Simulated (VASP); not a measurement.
# Ta2O5 (Pmm2) in VASP: a series of runs

Runs on Ta2O5. Level: r2SCAN. Tasks: single point.

All numbers are computed with VASP 6.6.1; they aren't measurements. Logs are shortened: lines on timing, memory, paths and dates and some standing lists are left out, and cuts for length are marked.

## Step 1: The cell of the first run

It takes space group Pmm2 (No. 25, orthorhombic). Conventional cell: a = 3.666 Å, b = 6.456 Å, c = 3.857 Å, α = 90.00°, β = 90.00°, γ = 90.00°. Ta (site symmetry mm2) has 6 O at 1.88 to 2.17 Å within 2.5 Å. Ta (site symmetry mm2) has 6 O at 1.83 to 2.07 Å within 2.4 Å. Within 2.5 Å of O (site symmetry mm2) lie 2 Ta at 1.88 to 1.97 Å. Within 3.0 Å of O (site symmetry m) lie 3 Ta at 2.07 to 2.17 Å and 9 O at 2.32 to 2.91 Å. O (site symmetry mm2) has 2 Ta at 1.92 to 1.93 Å within 2.5 Å. O (site symmetry mm2) has 2 Ta at 1.83 Å within 2.4 Å.

## Step 2: Single point, r2SCAN (atoms displaced along a vibrational mode)

POSCAR

```
Ta2O5
1.0
    3.6656528721      0.0000000000      0.0000000000
    0.0000000000      3.8573466781      0.0000000000
    0.0000000000      0.0000000000      6.4561877307
Ta O
2 5
Direct
    0.5000000000     -0.0003305060      0.5000000000
    0.0000000000     -0.0017391883      0.0000000000
    0.5000000000      0.5116660502      0.5000000000
    0.0000000000      0.0084114876      0.6796671575
    0.0000000000      0.4998574706      0.0000000000
    0.5000000000     -0.0049383575      0.0000000000
    0.0000000000      0.0084114876      0.3203328425
```

INCAR.step1

```
PREC     = Accurate       # precision mode
ENCUT    = 520            # plane-wave cutoff, eV
ISMEAR   = 0              # smearing method
SIGMA    = 0.05           # smearing width, eV
LREAL    = False          # projectors in reciprocal space
LASPH    = True           # aspherical terms in the spheres
NELM     = 80             # most SCF steps
NBANDS   = 35             # bands
GGA      = PE             # functional
ALGO     = Normal         # electronic algorithm
EDIFF    = 1E-4           # SCF threshold, eV
LWAVE    = True           # write WAVECAR
LCHARG   = False          # write CHGCAR
```

INCAR.step2

```
PREC     = Accurate       # precision mode
ENCUT    = 520            # plane-wave cutoff, eV
EDIFF    = 1E-6           # SCF threshold, eV
ISMEAR   = 0              # smearing method
SIGMA    = 0.05           # smearing width, eV
LREAL    = False          # projectors in reciprocal space
LASPH    = True           # aspherical terms in the spheres
NELM     = 80             # most SCF steps
ALGO     = Normal         # electronic algorithm
ISIF     = 2              # what is computed and relaxed
LWAVE    = False          # write WAVECAR
LCHARG   = True           # write CHGCAR
METAGGA  = R2SCAN         # meta-GGA
LMIXTAU  = True         
LELF     = True           # ELF
LVHAR    = True         
NBANDS   = 35             # bands
ISTART   = 1
```

KPOINTS

```
Automatic mesh
0
Gamma
  8 8 4
```

Potentials or basis: VASP PAW PBE potentials, release 64 (Ta_pv, O).

The run is started by

```sh
$ cat potpaw_PBE.64/Ta_pv/POTCAR potpaw_PBE.64/O/POTCAR > POTCAR
$ cp INCAR.step1 INCAR
$ mpirun -np 1 vasp_std > vasp.out
$ cp INCAR.step2 INCAR
$ mpirun -np 1 vasp_std > vasp.out
```

OUTCAR:

```text
PREC = Accurate
   ENCUT = 520
   EDIFF = 1E-6
   ISMEAR = 0
   LREAL = False
   LASPH = True
   NELM = 80
   ISIF = 2
   METAGGA = R2SCAN
   ISTART = 1

 ion  position               nearest neighbor table
   1  0.500  1.000  0.500-   3 1.88   3 1.97   4 2.17   7 2.17   4 2.17   7 2.17
   2  0.000  0.998  0.000-   6 1.83   6 1.83   5 1.92   5 1.93   7 2.07   4 2.07
   3  0.500  0.512  0.500-   1 1.88   1 1.97
   4  0.000  0.008  0.680-   2 2.07   1 2.17   1 2.17
   5  0.000  0.500  0.000-   2 1.92   2 1.93
   6  0.500  0.995  0.000-   2 1.83   2 1.83
   7  0.000  0.008  0.320-   2 2.07   1 2.17   1 2.17

  LATTYP: Found a simple orthorhombic cell.
 ALAT       =     3.6656528721
 B/A-ratio  =     1.0522945878
 C/A-ratio  =     1.7612654433

  Lattice vectors:

 A1 = (   3.6656528721,   0.0000000000,   0.0000000000)
 A2 = (   0.0000000000,   3.8573466781,   0.0000000000)
 A3 = (   0.0000000000,   0.0000000000,   6.4561877307)

Analysis of symmetry for initial positions (statically):
=====================================================================
 Subroutine PRICEL returns:
 Original cell was already a primitive cell.

 Routine SETGRP: Setting up the symmetry group for a
 simple orthorhombic supercell.

 Subroutine GETGRP returns: Found  4 space group operations
 (whereof  4 operations were pure point group operations)
 out of a pool of  8 trial point group operations.

The static configuration has the point symmetry C_2v.

Analysis of symmetry for dynamics (positions and initial velocities):
=====================================================================
 Subroutine PRICEL returns:
 Original cell was already a primitive cell.

 Routine SETGRP: Setting up the symmetry group for a
 simple orthorhombic supercell.

 Subroutine GETGRP returns: Found  4 space group operations
 (whereof  4 operations were pure point group operations)
 out of a pool of  8 trial point group operations.

The dynamic configuration has the point symmetry C_2v.

 Subroutine INISYM returns: Found  4 space group operations
 (whereof  4 operations are pure point group operations),
 and found     1 'primitive' translations

----------------------------------------------------------------------------------------

                                     Primitive cell

[... 101 lines left out ...]
   LREAL  =      F    real-space projection
   EDIFFG = 0.1E-04   stopping-criterion for IOM
   NSW    =      0    number of steps for IOM
   IBRION =     -1    ionic relax: 0-MD 1-quasi-New 2-CG
   NFREE  =      0    steps in history (QN), initial steepest desc. (CG)
   ISIF   =      2    stress and relaxation
   ISYM   =      2    0-nonsym 1-usesym 2-fastsym
   POTIM  = 0.5000    time-step for ionic-motion
   TEBEG  =    0.0;   TEEND  =   0.0 temperature during run
   PSTRESS=    0.0 pullay stress
   NELECT =      52.0000    total number of electrons
   NUPDOWN=      -1.0000    fix difference up-down
   EMIN   =  10.00;   EMAX   =-10.00  energy-range for DOS
   EFERMI =   0.00;   METHOD = LEGACY
   ISMEAR =     0;   SIGMA  =   0.05  broadening in eV -4-tet -1-fermi 0-gaus
   EFERMI_NEDOS =   21; number of points for ismear=-14 and -15
   IALGO  =     38    algorithm
   IMIX   =      4    mixing-type and parameters
     AMIX     =   0.40;   BMIX     =  1.00
     AMIX_MAG =   1.60;   BMIX_MAG =  1.00
  volume/ion in A,a.u.               =      13.04        88.01
  Fermi-wavevector in a.u.,A,eV,Ry     =   1.357075  2.564500 25.057209  1.841653
  Thomas-Fermi vector in A             =   2.484024
   LORBIT       =      0    0 simple, 1 ext, 2 COOP (PROOUT), +10 PAW based schemes
   METAGGA = R2SCAN    functional components
   LHFCALC =     F    Hartree Fock is set to
   AEXX    =    0.0000 exact exchange contribution
   IVDW    =     0    specifies the selected vdW correction
   LEPSILON=     F    determine dielectric tensor
   LRPA    =     F    only Hartree local field effects (RPA)
 non-spin polarized calculation
 Gauss-broadening in eV      SIGMA  =   0.05
  energy-cutoff  :      520.00
  volume of cell :       91.29
 maximum number of plane-waves:      2494
 NGX is ok and might be reduce to    28
   NGX = 13   NGY = 15   NGZ = 25

 number of electron      51.9999995 magnetization

 Free energy of the ion-electron system (eV)
  ---------------------------------------------------
  ext. energy  EPLUGINS =         0.00000000
  ---------------------------------------------------
  free energy    TOTEN  =      -146.26093292 eV

  energy without entropy =     -146.26093292  energy(sigma->0) =     -146.26093292

 E-fermi :   2.4000     XC(G=0): -11.1146

 val. band max:        2.0724071636   @ k =   0.5000   0.5000   0.5000
 cond. band min:       2.7206796476   @ k =   0.5000   0.0000   0.0000
 fundamental gap:      0.6482724841
 Fermi energy:         2.3999509417

 k-point     1 :       0.0000    0.0000    0.0000
  band No.  band energies     occupation
      1     -35.9352      2.00000
      2     -35.6450      2.00000
      3     -35.4982      2.00000
      4     -33.5817      2.00000
      5     -33.4503      2.00000
      6     -33.2173      2.00000
[... 901 lines left out ...]
     34      10.0114      0.00000
     35      10.5258      0.00000

 [... further k-points ...]

------------------------ aborting loop because EDIFF is reached ----------------------------------------

  FORCE on cell =-STRESS in cart. coord.  units (eV):
  Direction    XX          YY          ZZ          XY          YZ          ZX
  --------------------------------------------------------------------------------------
  -------------------------------------------------------------------------------------
  Total        0.9290148      1.2458253      0.3309209      0.0000000      0.0000000      0.0000000
  in kB       16.3048590     21.8651060      5.8078935      0.0000000      0.0000000      0.0000000
  external PRESSURE =      14.6592862 kB  Pullay stress =       0.0000000 kB

 VOLUME and BASIS-vectors are now :
 -----------------------------------------------------------------------------
  energy-cutoff  :      520.00
  volume of cell :       91.29
      direct lattice vectors                 reciprocal lattice vectors
     3.665652872  0.000000000  0.000000000     0.272802700  0.000000000  0.000000000
     0.000000000  3.857346678  0.000000000     0.000000000  0.259245560  0.000000000
     0.000000000  0.000000000  6.456187731     0.000000000  0.000000000  0.154890168

 POSITION                                       TOTAL-FORCE (eV/Angst)
 -----------------------------------------------------------------------------------
      1.83283      3.85607      3.22809        -0.000000      0.109749      0.000000
      0.00000      3.85064      0.00000        -0.000000      0.087004      0.000000
      1.83283      1.97367      3.22809        -0.000000     -0.138861      0.000000
      0.00000      0.03245      4.38806         0.000000     -0.033824     -0.012830
      0.00000      1.92812      0.00000        -0.000000     -0.010456      0.000000
      1.83283      3.83830      0.00000        -0.000000      0.020213      0.000000
      0.00000      0.03245      2.06813        -0.000000     -0.033824      0.012830
 -----------------------------------------------------------------------------------
    total drift:                                0.000000      0.001918     -0.000002

  FREE ENERGIE OF THE ION-ELECTRON SYSTEM (eV)
  ---------------------------------------------------
  free  energy   TOTEN  =      -146.2609329191 eV

  energy  without entropy=     -146.2609329191  energy(sigma->0) =     -146.26093292
```

OUTCAR.step1:

```text
PREC = Accurate
   ENCUT = 520
   ISMEAR = 0
   LREAL = False
   LASPH = True
[... 1154 lines left out ...]
      0.00000      0.03245      4.38806         0.000000     -0.024301     -0.047030
      0.00000      1.92812      0.00000         0.000000     -0.017994      0.000000
      1.83283      3.83830      0.00000         0.000000      0.010718      0.000000
      0.00000      0.03245      2.06813         0.000000     -0.024301      0.047030
 -----------------------------------------------------------------------------------
    total drift:                                0.000000      0.000155     -0.000002

  FREE ENERGIE OF THE ION-ELECTRON SYSTEM (eV)
  ---------------------------------------------------
  free  energy   TOTEN  =       -66.0394066698 eV

  energy  without entropy=      -66.0394066677  energy(sigma->0) =      -66.03940667
```

OSZICAR.step1:

```text
N       E                     dE             d eps       ncg     rms          rms(c)
DAV:   1     0.464542771866E+03    0.46454E+03   -0.29102E+04  5250   0.148E+03
DAV:   2    -0.503288763545E+02   -0.51487E+03   -0.49998E+03  6473   0.418E+02
DAV:   3    -0.818809948694E+02   -0.31552E+02   -0.31386E+02  6198   0.106E+02
DAV:   4    -0.822698625742E+02   -0.38887E+00   -0.38830E+00  6414   0.129E+01
DAV:   5    -0.822750143909E+02   -0.51518E-02   -0.51507E-02  6182   0.144E+00    0.491E+01
DAV:   6    -0.665724295218E+02    0.15703E+02   -0.67352E+01  6118   0.511E+01    0.181E+01
DAV:   7    -0.661944292596E+02    0.37800E+00   -0.41282E+00  6249   0.122E+01    0.121E+01
DAV:   8    -0.660735864388E+02    0.12084E+00   -0.67447E-01  5989   0.623E+00    0.202E+00
DAV:   9    -0.660423036177E+02    0.31283E-01   -0.84375E-02  5921   0.202E+00    0.687E-01
DAV:  10    -0.660388862846E+02    0.34173E-02   -0.16108E-02  6032   0.823E-01    0.345E-01
DAV:  11    -0.660393389613E+02   -0.45268E-03   -0.19652E-03  6233   0.269E-01    0.109E-01
DAV:  12    -0.660394066698E+02   -0.67708E-04   -0.17408E-04  4766   0.108E-01
   1 F= -.66039407E+02 E0= -.66039407E+02  d E =-.205275E-08
```

It took 18 min on 1 thread of Intel Xeon 8259CL, shared host; peak memory 0.33 GiB.

Results:

* Free energy: -146.2609 eV
* Pressure: 1.5 GPa
* Largest force: 0.139 eV/Å
* Band gap on the k mesh: 0.65 eV (least direct gap 0.89 eV)

Forces on the atoms (eV/Å):
```
Ta   0.000  0.110  0.000
Ta   0.000  0.087  0.000
O    0.000 -0.139  0.000
O    0.000 -0.034 -0.013
O    0.000 -0.010  0.000
O    0.000  0.020  0.000
O    0.000 -0.034  0.013
```

Levels at points of the mesh, in eV from the valence-band top:
| k point | band 24 | band 25 | band 26 | band 27 | band 28 | band 29 |
| --- | --- | --- | --- | --- | --- | --- |
| (0.00, 0.00, 0.00) | -1.08 | -0.93 | -0.76 | 0.78 | 1.28 | 1.55 |
| (0.50, 0.00, 0.00) | -1.70 | -1.35 | -1.31 | 0.65 | 0.81 | 2.71 |
| (0.00, 0.50, 0.00) | -1.76 | -1.53 | -0.92 | 1.05 | 2.59 | 4.29 |
| (0.50, 0.50, 0.00) | -1.70 | -1.07 | 0.00 | 0.89 | 3.71 | 3.88 |
| (0.00, 0.00, 0.50) | -1.42 | -0.95 | -0.76 | 1.28 | 1.42 | 1.80 |
| (0.50, 0.00, 0.50) | -1.63 | -1.33 | -1.19 | 0.69 | 1.15 | 1.91 |
| (0.00, 0.50, 0.50) | -1.82 | -1.74 | -1.58 | 1.65 | 3.24 | 4.29 |
| (0.50, 0.50, 0.50) | -2.47 | -1.00 | 0.00 | 1.24 | 3.48 | 3.91 |

Caveat: the cell differs from its parent crystal (atoms displaced along a vibrational mode); the PAW data sets were made with another functional, which shifts forces and pressure a little; spin-orbit coupling is left out, which moves the levels of the heavy elements. A k mesh can miss the band edges.

## Step 3: Single point, r2SCAN (atoms displaced along a vibrational mode)

POSCAR

```
Ta2O5
1.0
    3.6656528721      0.0000000000      0.0000000000
    0.0000000000      3.8573466781      0.0000000000
    0.0000000000      0.0000000000      6.4561877307
Ta O
2 5
Direct
    0.5000000000     -0.0001101687      0.5000000000
    0.0000000000     -0.0005797294      0.0000000000
    0.5000000000      0.5038886834      0.5000000000
    0.0000000000      0.0028038292      0.6796671575
    0.0000000000      0.4999524902      0.0000000000
    0.5000000000     -0.0016461192      0.0000000000
    0.0000000000      0.0028038292      0.3203328425
```

INCAR.step1

```
SYSTEM = Ta2O5
PREC = Accurate
ENCUT = 520
ISMEAR = 0
SIGMA = 0.05
LREAL = .FALSE.
LASPH = .TRUE.
NELM = 60
NBANDS = 35
GGA = PE
ALGO = Normal
EDIFF = 1E-4
LWAVE = .TRUE.
LCHARG = .FALSE.
```

INCAR.step2

```
SYSTEM = Ta2O5
PREC = Accurate
ENCUT = 520
EDIFF = 1E-6
ISMEAR = 0
SIGMA = 0.05
LREAL = .FALSE.
LASPH = .TRUE.
NELM = 60
ALGO = Normal
ISIF = 2
LWAVE = .FALSE.
LCHARG = .FALSE.
METAGGA = R2SCAN
LMIXTAU = .TRUE.
NBANDS = 35
ISTART = 1
```

KPOINTS

```
regular mesh
0
G
  8 8 4
  0 0 0
```

Potentials or basis: VASP PAW PBE potentials, release 64 (Ta_pv, O).

The run is started by

```sh
$ cat potpaw_PBE.64/Ta_pv/POTCAR potpaw_PBE.64/O/POTCAR > POTCAR
$ cp INCAR.step1 INCAR
$ mpirun -np 1 vasp_std > vasp.out
$ cp INCAR.step2 INCAR
$ mpirun -np 1 vasp_std > vasp.out
```

OUTCAR:

```text
SYSTEM = Ta2O5
   PREC = Accurate
   ENCUT = 520
   EDIFF = 1E-6
   ISMEAR = 0
   LREAL = .FALSE.
   LASPH = .TRUE.
   NELM = 60
   ISIF = 2
   METAGGA = R2SCAN
   ISTART = 1

 ion  position               nearest neighbor table
   1  0.500  1.000  0.500-   3 1.91   3 1.94   4 2.17   7 2.17   4 2.17   7 2.17
   2  0.000  0.999  0.000-   6 1.83   6 1.83   5 1.93   5 1.93   7 2.07   4 2.07
   3  0.500  0.504  0.500-   1 1.91   1 1.94
   4  0.000  0.003  0.680-   2 2.07   1 2.17   1 2.17
   5  0.000  0.500  0.000-   2 1.93   2 1.93
   6  0.500  0.998  0.000-   2 1.83   2 1.83
[... 1125 lines left out ...]
  Total        0.9274173      0.9148094      0.3528126      0.0000000      0.0000000      0.0000000
  in kB       16.2768226     16.0555439      6.1921080      0.0000000      0.0000000      0.0000000
  external PRESSURE =      12.8414915 kB  Pullay stress =       0.0000000 kB

 VOLUME and BASIS-vectors are now :
 -----------------------------------------------------------------------------
  energy-cutoff  :      520.00
  volume of cell :       91.29
      direct lattice vectors                 reciprocal lattice vectors
     3.665652872  0.000000000  0.000000000     0.272802700  0.000000000  0.000000000
     0.000000000  3.857346678  0.000000000     0.000000000  0.259245560  0.000000000
     0.000000000  0.000000000  6.456187731     0.000000000  0.000000000  0.154890168

 POSITION                                       TOTAL-FORCE (eV/Angst)
 -----------------------------------------------------------------------------------
      1.83283      3.85692      3.22809         0.000000      0.025572      0.000000
      0.00000      3.85511      0.00000         0.000000      0.028676      0.000000
      1.83283      1.94367      3.22809         0.000000     -0.036016      0.000000
      0.00000      0.01082      4.38806         0.000000     -0.010868     -0.020691
      0.00000      1.92849      0.00000         0.000000     -0.003312      0.000000
      1.83283      3.85100      0.00000         0.000000      0.006815      0.000000
      0.00000      0.01082      2.06813        -0.000000     -0.010868      0.020691
 -----------------------------------------------------------------------------------
    total drift:                                0.000000      0.000766      0.000002

  FREE ENERGIE OF THE ION-ELECTRON SYSTEM (eV)
  ---------------------------------------------------
  free  energy   TOTEN  =      -146.2648094873 eV

  energy  without entropy=     -146.2648094873  energy(sigma->0) =     -146.26480949
```

OSZICAR.step1:

```text
N       E                     dE             d eps       ncg     rms          rms(c)
DAV:   1     0.464591537684E+03    0.46459E+03   -0.29101E+04  5250   0.148E+03
DAV:   2    -0.501510577225E+02   -0.51474E+03   -0.49975E+03  6460   0.418E+02
DAV:   3    -0.819019590049E+02   -0.31751E+02   -0.31584E+02  6199   0.107E+02
DAV:   4    -0.822949912825E+02   -0.39303E+00   -0.39248E+00  6392   0.130E+01
DAV:   5    -0.823002458688E+02   -0.52546E-02   -0.52533E-02  6263   0.145E+00    0.490E+01
DAV:   6    -0.665739435149E+02    0.15726E+02   -0.67388E+01  6121   0.511E+01    0.181E+01
DAV:   7    -0.661989661892E+02    0.37498E+00   -0.41512E+00  6235   0.121E+01    0.121E+01
DAV:   8    -0.660792215660E+02    0.11974E+00   -0.67493E-01  6015   0.622E+00    0.201E+00
DAV:   9    -0.660473897779E+02    0.31832E-01   -0.85109E-02  5917   0.202E+00    0.677E-01
DAV:  10    -0.660442315087E+02    0.31583E-02   -0.14430E-02  6042   0.744E-01    0.325E-01
DAV:  11    -0.660446736127E+02   -0.44210E-03   -0.16191E-03  6148   0.265E-01    0.978E-02
DAV:  12    -0.660447184876E+02   -0.44875E-04   -0.16538E-04  4613   0.106E-01
   1 F= -.66044718E+02 E0= -.66044718E+02  d E =-.313394E-07
```

Run time: 22 min. Hardware: 1 thread of Intel Xeon 8259CL, shared host; peak memory 0.33 GiB.

What came out:

```yaml
Free_energy: -146.2648 eV
Pressure: 1.3 GPa
Largest_force: 0.036 eV/Å
Band_gap_on_the_k_mesh: 0.61 eV (least direct gap 0.89 eV)
```

Forces in eV/Å, atoms in the order of the input:
```
Ta   0.000  0.026  0.000
Ta   0.000  0.029  0.000
O    0.000 -0.036  0.000
O    0.000 -0.011 -0.021
O    0.000 -0.003  0.000
O    0.000  0.007  0.000
O    0.000 -0.011  0.021
```

Stress tensor (GPa, compression positive):
```
1.63 0.00 0.00
0.00 1.61 0.00
0.00 0.00 0.62
```

Caveat: the cell differs from its parent crystal (atoms displaced along a vibrational mode); the PAW data sets were made with another functional, which shifts forces and pressure a little; spin-orbit coupling is left out, which moves the levels of the heavy elements. A k mesh can miss the band edges.
